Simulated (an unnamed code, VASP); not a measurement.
**Cross-check of HfO2 between VASP and the unnamed code**

One calculation is typed for both programs; each brings its own data sets and cutoff. How far apart do they land?

Calculated with the unnamed code; plane waves, with VASP 6.6.1 beside it; elastic constants at PBEsol and zone-centre phonons at PBEsol.

## (1) The structure

Symmetry: Fm-3m, No. 225, cubic system. Conventional cell: a = 5.020 Å, b = 5.020 Å, c = 5.020 Å, α = 90.00°, β = 90.00°, γ = 90.00°. Nearest to Hf lie 8 O at 2.17 Å. Nearest to O lie 4 Hf at 2.17 Å. Farther neighbours and most contacts between anions are not listed.

Coordinates:

```cif
data_structure
_symmetry_space_group_name_H-M 'Fm-3m'
_symmetry_Int_Tables_number 225
_cell_length_a 5.0197
_cell_length_b 5.0197
_cell_length_c 5.0197
_cell_angle_alpha 90.000
_cell_angle_beta 90.000
_cell_angle_gamma 90.000
_cell_volume 126.48
loop_
_atom_site_label
_atom_site_type_symbol
_atom_site_symmetry_multiplicity
_atom_site_Wyckoff_symbol
_atom_site_fract_x
_atom_site_fract_y
_atom_site_fract_z
_atom_site_occupancy
Hf1 Hf 4 a 0.00000 0.00000 0.00000 1
O1 O 8 c 0.25000 0.25000 0.75000 1
```

## (2) the unnamed code: elastic constants, PBEsol

The unnamed code runs on its default PAW (the set named soft_2) files.

Elastic constants are differences of stresses under small strains, so they test the stress and the mesh.

Input file input.yaml:

```yaml
crystal:
  lattice:
    - [0.0, 2.5098606959, 2.5098606959]
    - [2.5098606959, 0.0, 2.5098606959]
    - [2.5098606959, 2.5098606959, 0.0]
  atoms:
    - { symbol: Hf, position: [0.0, 0.0, 0.0] }
    - { symbol: O, position: [0.75, 0.75, 0.75] }
    - { symbol: O, position: [0.25, 0.25, 0.25] }
hamiltonian:
  xc: pbesol
  pseudopotentials: { kind: paw }
kpoints:
  mp_grid: { grid: [10, 10, 10] }
scf:
  occupations: { method: gaussian, width: 0.03 }
elastic:
  mode: relaxed_ion
  stencil: two_point
output:
  forces: true
  stress: true
```

Started as:

```bash
$ dft run input.yaml --threads 4 --pin off --max-ram 9216MiB --backend cpu --events-out ev --progress --plain --runs-dir out
```

Numbers of over 12 decimals in the logs are rounded to 6 here.

The log of the run:

```text
Engine: dft, aarch64-unknown-linux-gnu
Pseudopotentials: kind: paw
Pseudopotential: Hf, paw, valence charge 26, recommended cutoff 420 eV (normal), Hf.paw
Pseudopotential: O, paw, valence charge 6, recommended cutoff 420 eV (normal), O.paw
Functional definition: PBEsol
  exchange = pbesol_x
  correlation = pbesol_c
Crystal: 3 atoms, lattice volume = 31.621 Å³
Basis set: ecut = 420 eV, 609 PW (Γ), exchange–correlation on 48×48×48 points (8 copies of the dense FFT grid, shifted against one another)
Bands: 23, of which v1, the nominal top of the filled ones, is band 19 counted from 1 (18 counted from 0)
Symmetry: 48 space group operations
Space group: Fm-3m (ITA 225), of the structure as read, at distance tolerance 3.2e-5 Å
k-points: 47 of 1000
Non-local potential: Hf, projectors of the file, l = 0: 3, l = 1: 2, l = 2: 2, l = 3: 3
Non-local potential: O, projectors of the file, l = 0: 2, l = 1: 2, l = 2: 1
PAW form: soft (Blöchl's): semilocal exchange-correlation on the pseudo side does not see the compensation charge
PAW frozen core: Hf, regenerated for the run's functional, and the local potential with it (the file was generated under x = pbe(κ = 0.804, μ = 0.219515), c = pbe(β = 0.066725))
PAW frozen core: O, regenerated for the run's functional, and the local potential with it (the file was generated under x = pbe(κ = 0.804, μ = 0.219515), c = pbe(β = 0.066725))
PAW one-centre angular grid: Hf, 590 points (default); XC on 64 Gauss nodes
PAW one-centre angular grid: O, 110 points (default); XC on 64 Gauss nodes
Initial density: superposition of atomic densities (neutral atoms: chi_scale 0, normalization atom), corrected by the library's trained network
Initial wavefunctions: pseudopotential atomic-orbital guess
Functional: x = pbesol(κ = 0.804, μ = 0.123457), c = pbesol(β = 0.046)
SCF iter   1: F=—  HF=-16725.086472 eV  |F-HF|=—  |Δ(HF+E_count)|=         —  Δρ=1.71e-2  dr2=7.17e-2  ethr=1.77e-3  ⟨swp⟩=5.0  Hψ=4028  notcnv=0
preconditioner: auto → none  [insulator: Δε(μ)=3.526 eV  Ē_g=18.270 eV  σ=0.030 eV  W_gap=1.00  n_scr=14 (ndim 8)  ℏωp=39.6 eV  f_vac=0.061  D(μ)=0.00/eV (n_scr^D=0)  ε∞_Penn≈5.7]
SCF iter   2: F=—  HF=-16725.074941 eV  |F-HF|=—  |Δ(HF+E_count)|=   1.15e-2  Δρ=1.00e-2  dr2=2.57e-2  ethr=1.89e-4  ⟨swp⟩=2.0  Hψ=2344  notcnv=0
SCF iter   3: F=—  HF=-16725.067869 eV  |F-HF|=—  |Δ(HF+E_count)|=   7.07e-3  Δρ=1.36e-3  dr2=2.35e-4  ethr=6.76e-5  ⟨swp⟩=2.0  Hψ=1934  notcnv=0
SCF iter   4: F=—  HF=-16725.067956 eV  |F-HF|=—  |Δ(HF+E_count)|=   8.79e-5  Δρ=5.45e-4  dr2=2.84e-5  ethr=6.18e-7  ⟨swp⟩=2.7  Hψ=1975  notcnv=0
SCF iter   5: F=—  HF=-16725.067953 eV  |F-HF|=—  |Δ(HF+E_count)|=   3.53e-6  Δρ=1.20e-4  dr2=1.39e-6  ethr=7.47e-8  ⟨swp⟩=2.7  Hψ=2047  notcnv=0
SCF iter   6: F=—  HF=-16725.067956 eV  |F-HF|=—  |Δ(HF+E_count)|=   2.72e-6  Δρ=7.87e-6  dr2=8.87e-9  ethr=3.65e-9  ⟨swp⟩=2.4  Hψ=1847  notcnv=0
SCF iter   7: F=—  HF=-16725.067956 eV  |F-HF|=—  |Δ(HF+E_count)|=   4.97e-9  Δρ=8.53e-7  dr2=1.10e-10  ethr=2.34e-11  ⟨swp⟩=2.0  Hψ=1928  notcnv=0
SCF iter   8: F=—  HF=-16725.067956 eV  |F-HF|=—  |Δ(HF+E_count)|=  2.00e-10  Δρ=9.25e-8  dr2=1.27e-12  ethr=2.90e-13 (applied; sched 1.00e-12)  ⟨swp⟩=2.0  Hψ=1845  notcnv=0
SCF iter   9: F=-16725.067956 eV  HF=-16725.067956 eV  |F-HF|=7.28e-12  |Δ(HF+E_count)|=  7.28e-12  Δρ=1.01e-8  dr2=1.87e-14  ethr=1.00e-12  ⟨swp⟩=4.9  Hψ=4369  notcnv=0
SCF 1 converged in 9 iterations: F = -16725.067956 eV  dr2 = 1.87e-14
  greatest PAW one-centre occupation: 0.999 electrons in one spin orbital (limit 2), on the Hf atom at site 0 (counted from 0), in its partial waves of l = 3
Crystal: 3 atoms, lattice volume = 31.558 Å³
Symmetry: 16 space group operations
k-points: 102 of 1000
Initial density: handed on by an earlier stage of this run
Initial wavefunctions: those handed on with the density
iter 1 solved again at ethr=7.82e-8 eV; its pass at ethr=3.10e-3 eV (dr2=2.97e-5 eV) is discarded
SCF iter   1: F=—  HF=-16725.066258 eV  |F-HF|=—  |Δ(HF+E_count)|=         —  Δρ=3.41e-4  dr2=2.39e-5  ethr=7.82e-8  ⟨swp⟩=2.1  Hψ=12383  notcnv=0
preconditioner: auto → none  [insulator: Δε(μ)=3.712 eV  Ē_g=18.337 eV  σ=0.030 eV  W_gap=1.00  n_scr=14 (ndim 8)  ℏωp=39.7 eV  f_vac=0.061  D(μ)=0.00/eV (n_scr^D=0)  ε∞_Penn≈5.7]
SCF iter   2: F=—  HF=-16725.066224 eV  |F-HF|=—  |Δ(HF+E_count)|=   3.45e-5  Δρ=1.41e-4  dr2=4.01e-6  ethr=6.28e-8  ⟨swp⟩=2.0  Hψ=3873  notcnv=0
SCF iter   3: F=—  HF=-16725.066220 eV  |F-HF|=—  |Δ(HF+E_count)|=   3.42e-6  Δρ=7.87e-5  dr2=1.28e-6  ethr=1.06e-8  ⟨swp⟩=2.0  Hψ=3805  notcnv=0
SCF iter   4: F=—  HF=-16725.066222 eV  |F-HF|=—  |Δ(HF+E_count)|=   1.37e-6  Δρ=1.82e-5  dr2=4.07e-8  ethr=3.38e-9  ⟨swp⟩=2.0  Hψ=3876  notcnv=0
SCF iter   5: F=—  HF=-16725.066222 eV  |F-HF|=—  |Δ(HF+E_count)|=  4.73e-11  Δρ=7.94e-6  dr2=6.48e-9  ethr=1.07e-10  ⟨swp⟩=2.0  Hψ=4097  notcnv=0
SCF iter   6: F=—  HF=-16725.066222 eV  |F-HF|=—  |Δ(HF+E_count)|=   5.89e-9  Δρ=1.02e-6  dr2=1.17e-10  ethr=1.71e-11  ⟨swp⟩=2.0  Hψ=4146  notcnv=0
SCF iter   7: F=—  HF=-16725.066222 eV  |F-HF|=—  |Δ(HF+E_count)|=  1.27e-10  Δρ=1.12e-7  dr2=2.62e-12  ethr=3.07e-13 (applied; sched 1.00e-12)  ⟨swp⟩=2.1  Hψ=3109  notcnv=0
[...]
relax step   1: F+E_penalty+E_count = -16725.06788401 eV  Δ(F+E_penalty+E_count) = +0.000e0 eV  max|allowed force component| = 1.735e-2 eV/Å  Δτ_max = 0.0000 Å  (9 SCF iters, accepted)
[...]
relax step   2: F+E_penalty+E_count = -16725.06789857 eV  Δ(F+E_penalty+E_count) = -1.456e-5 eV  max|allowed force component| = 8.523e-7 eV/Å  Δτ_max = 0.0008 Å  (7 SCF iters, accepted)
iter 1 solved again at ethr=3.42e-12 eV; its pass at ethr=3.10e-3 eV (dr2=1.30e-9 eV) is discarded
SCF iter   1: F=—  HF=-16725.067930 eV  |F-HF|=—  |Δ(HF+E_count)|=         —  Δρ=2.65e-6  dr2=1.08e-9  ethr=3.42e-12  ⟨swp⟩=2.2  Hψ=18980  notcnv=0
SCF iter   2: F=—  HF=-16725.067899 eV  |F-HF|=—  |Δ(HF+E_count)|=   3.17e-5  Δρ=2.69e-6  dr2=1.90e-9  ethr=2.85e-12  ⟨swp⟩=3.0  Hψ=8184  notcnv=0
SCF iter   3: F=—  HF=-16725.067899 eV  |F-HF|=—  |Δ(HF+E_count)|=  4.29e-10  Δρ=1.09e-6  dr2=2.09e-10  ethr=2.85e-12  ⟨swp⟩=2.0  Hψ=6007  notcnv=0
SCF iter   4: F=—  HF=-16725.067899 eV  |F-HF|=—  |Δ(HF+E_count)|=  7.28e-12  Δρ=7.58e-7  dr2=9.36e-11  ethr=5.50e-13 (applied; sched 1.00e-12)  ⟨swp⟩=1.0  Hψ=3933  notcnv=0
SCF iter   5: F=—  HF=-16725.067899 eV  |F-HF|=—  |Δ(HF+E_count)|=  7.28e-12  Δρ=5.87e-7  dr2=5.39e-11  ethr=2.46e-13 (applied; sched 1.00e-12)  ⟨swp⟩=1.0  Hψ=3933  notcnv=0
SCF iter   6: F=—  HF=-16725.067899 eV  |F-HF|=—  |Δ(HF+E_count)|=  1.09e-11  Δρ=3.22e-7  dr2=1.54e-11  ethr=1.42e-13 (applied; sched 1.00e-12)  ⟨swp⟩=1.3  Hψ=3992  notcnv=0
SCF iter   7: F=—  HF=-16725.067899 eV  |F-HF|=—  |Δ(HF+E_count)|=  3.64e-12  Δρ=1.61e-7  dr2=4.08e-12  ethr=4.06e-14 (applied; sched 1.00e-12)  ⟨swp⟩=1.4  Hψ=4005  notcnv=0
SCF iter   8: F=—  HF=-16725.067899 eV  |F-HF|=—  |Δ(HF+E_count)|=    0.00e0  Δρ=7.54e-8  dr2=8.60e-13  ethr=1.07e-14 (applied; sched 1.00e-12)  ⟨swp⟩=2.0  Hψ=4273  notcnv=0
SCF iter   9: F=—  HF=-16725.067899 eV  |F-HF|=—  |Δ(HF+E_count)|=    0.00e0  Δρ=2.74e-8  dr2=1.15e-13  ethr=2.26e-15 (applied; sched 1.00e-12)  ⟨swp⟩=2.2  Hψ=4852  notcnv=0
SCF iter  10: F=-16725.067899 eV  HF=-16725.067899 eV  |F-HF|=3.64e-12  |Δ(HF+E_count)|=    0.00e0  Δρ=1.22e-10  dr2=4.77e-18  ethr=1.00e-12  ⟨swp⟩=4.0  Hψ=13214  notcnv=0
SCF 10 converged in 10 iterations: F = -16725.067899 eV  dr2 = 4.77e-18
SCF converged after 9 iterations
Free energy (F): -16725.067956 eV
Harris-Foulkes:  -16725.067956 eV  (|F-HF|=7.28e-12)
Internal energy: -16725.067956 eV  (E = F + TS)
E sigma→0 (E₀):  -16725.067956 eV
Fermi energy:    18.386809 eV
--- Per-component energies (eV) ---
  E_band       = 73.796072
  E_kinetic    = 773.275071
  E_local      = -5652.822124  (includes V_loc(G=0)·N_el)
  E_nonlocal   = -1140.624500
  E_hartree    = 2598.477708
  E_xc         = -444.140867
  E_vxc        = -454.074002  (∫ρ·V_xc dr)
  E_paw        = -7111.360647  (= ΣΔE_a)
  E_vpaw       = 1351.081283  (= ΣTr[D̂ρ^β])
  E_aug_tail   = 0.004918  (compensation charges beyond the density's cutoff)
  E_ewald      = -5749.199182
  E_core_change = 1.321667  (= ΣΔE_core)
  E_smearing   = -0.000000  (= −TS)
  E_closure    = -0.000000  (closes the sum)
  Σ components = -16725.067956   (vs F -16725.067956, Δ=0.00e0)
--- Forces (eV/Å), atoms counted from 1 ---
  atom   1  Hf    -0.00000000    -0.00000000     0.00000000
  atom   2  O      0.00000000     0.00000000    -0.00000000
  atom   3  O      0.00000000    -0.00000000    -0.00000000
  max |Σ_I F_I| component: 3.47e-18 eV/Å
--- Stress (GPa, compression-positive) ---
        3.908625       0.000000       0.000000
        0.000000       3.908625       0.000000
        0.000000      -0.000000       3.908625
  P = ⅓ Tr σ = 3.9086 GPa (39.086 kbar)
--- Band table (eV; the first three rows and the last of 47) ---
  k-point 0: bands = [... 15 lower, 10.8786, 15.8851, 15.8851, 15.8851, 20.3606, 20.3606, 22.3480, 27.3159]
  k-point 1: bands = [... 15 lower, 11.1854, 15.5694, 15.6774, 15.6774, 20.5762, 20.5762, 22.7650, 26.7815]
  k-point 2: bands = [... 15 lower, 11.9519, 14.8606, 15.2409, 15.2409, 20.9883, 20.9883, 23.4886, 25.9886]
  k-point 46: bands = [... 15 lower, 13.5472, 14.1372, 14.9951, 16.3292, 21.1716, 21.8388, 23.6398, 24.0426]
--- Elastic constants: 2 strain directions × 2 members + reference (group order 48) ---
  dense FFT box of the reference and of every strained cell: 24×24×24
  strains applied: 11, 23; error gains: componentwise 1.00 (the most a stress slope's error grows in a printed constant), spectral 1.73 (1 for all six strains in a standard setting)
  C = ∂σ_k/∂η_j (tension-positive GPa; Voigt order 11 22 33 23 13 12):
       597.958    122.248    122.248     -0.000     -0.000     -0.000
       122.248    597.958    122.248     -0.000     -0.000      0.000
       122.248    122.248    597.958     -0.000      0.000      0.000
         0.000     -0.000     -0.000     72.694      0.000     -0.000
        -0.000      0.000     -0.000     -0.000     72.694      0.000
         0.000     -0.000     -0.000     -0.000     -0.000     72.694
  reference stress σ⁰ (GPa):     -3.909     -3.909     -3.909     -0.000     -0.000     -0.000
  C* (energy form; C + prestress term) asymmetry max|C*_kj − C*_jk| = 2.842e-14 GPa — a small one proves nothing (zero by symmetry where the batch's group is 432, −43m or m−3m); a large one is finite-difference/SCF noise where every solve meets its electron count
  moduli (Voigt/Reuss/Hill, GPa): K = 280.82/280.82/280.82   G = 138.76/100.65/119.70   E = 314.43   ν = 0.313
  mechanically stable: yes (min eigenvalue of sym C = 72.69 GPa)
  strain η (Voigt 11):  stress-route row diagonal C_11 = 597.96 GPa, energy-path curvature d²(F+E_count+ΔE)/dδ²/Ω₀ = 597.54 GPa
         δ    σ_11 (GPa)             F (eV)   n_scf  n_hpsi   n_pw
    -2.000e-3      -5.1102      -16725.0662215       8   48350    636   relax 0 steps, max|allowed force component| 6.94e-18 eV/Å
     2.000e-3      -2.7184      -16725.0691604       7   46111    636   relax 0 steps, max|allowed force component| 6.94e-18 eV/Å
  strain η (Voigt 23):  stress-route row diagonal C_44 = 72.69 GPa, energy-path curvature d²(F+E_count+ΔE)/dδ²/Ω₀ = 74.42 GPa
         δ    σ_23 (GPa)             F (eV)   n_scf  n_hpsi   n_pw
    -2.000e-3      -0.1454      -16725.0678986      10   75184    636   relax 3 steps, max|allowed force component| 3.57e-8 eV/Å
     2.000e-3       0.1454      -16725.0678986      10   74729    636   relax 2 steps, max|allowed force component| 8.52e-7 eV/Å
```

The job ended after 17 s (4 threads of Arm Neoverse V1, shared host; peak memory 0.43 GiB; 63 s of CPU time).

[end of part 1 of 3]

[Lines on the potential files, build, host, timing and source positions are cut from VASP's logs without a mark.]

[Logs are printed without paths, hosts, clocks, repeated set-up lines and the standing remarks that a program may print on its own settings, such as how far it seeks lower states.]

[Hosts, paths, dates, database ids (printed as entryN), source tags and the programs' standing remarks are cut or masked in the printed files.]
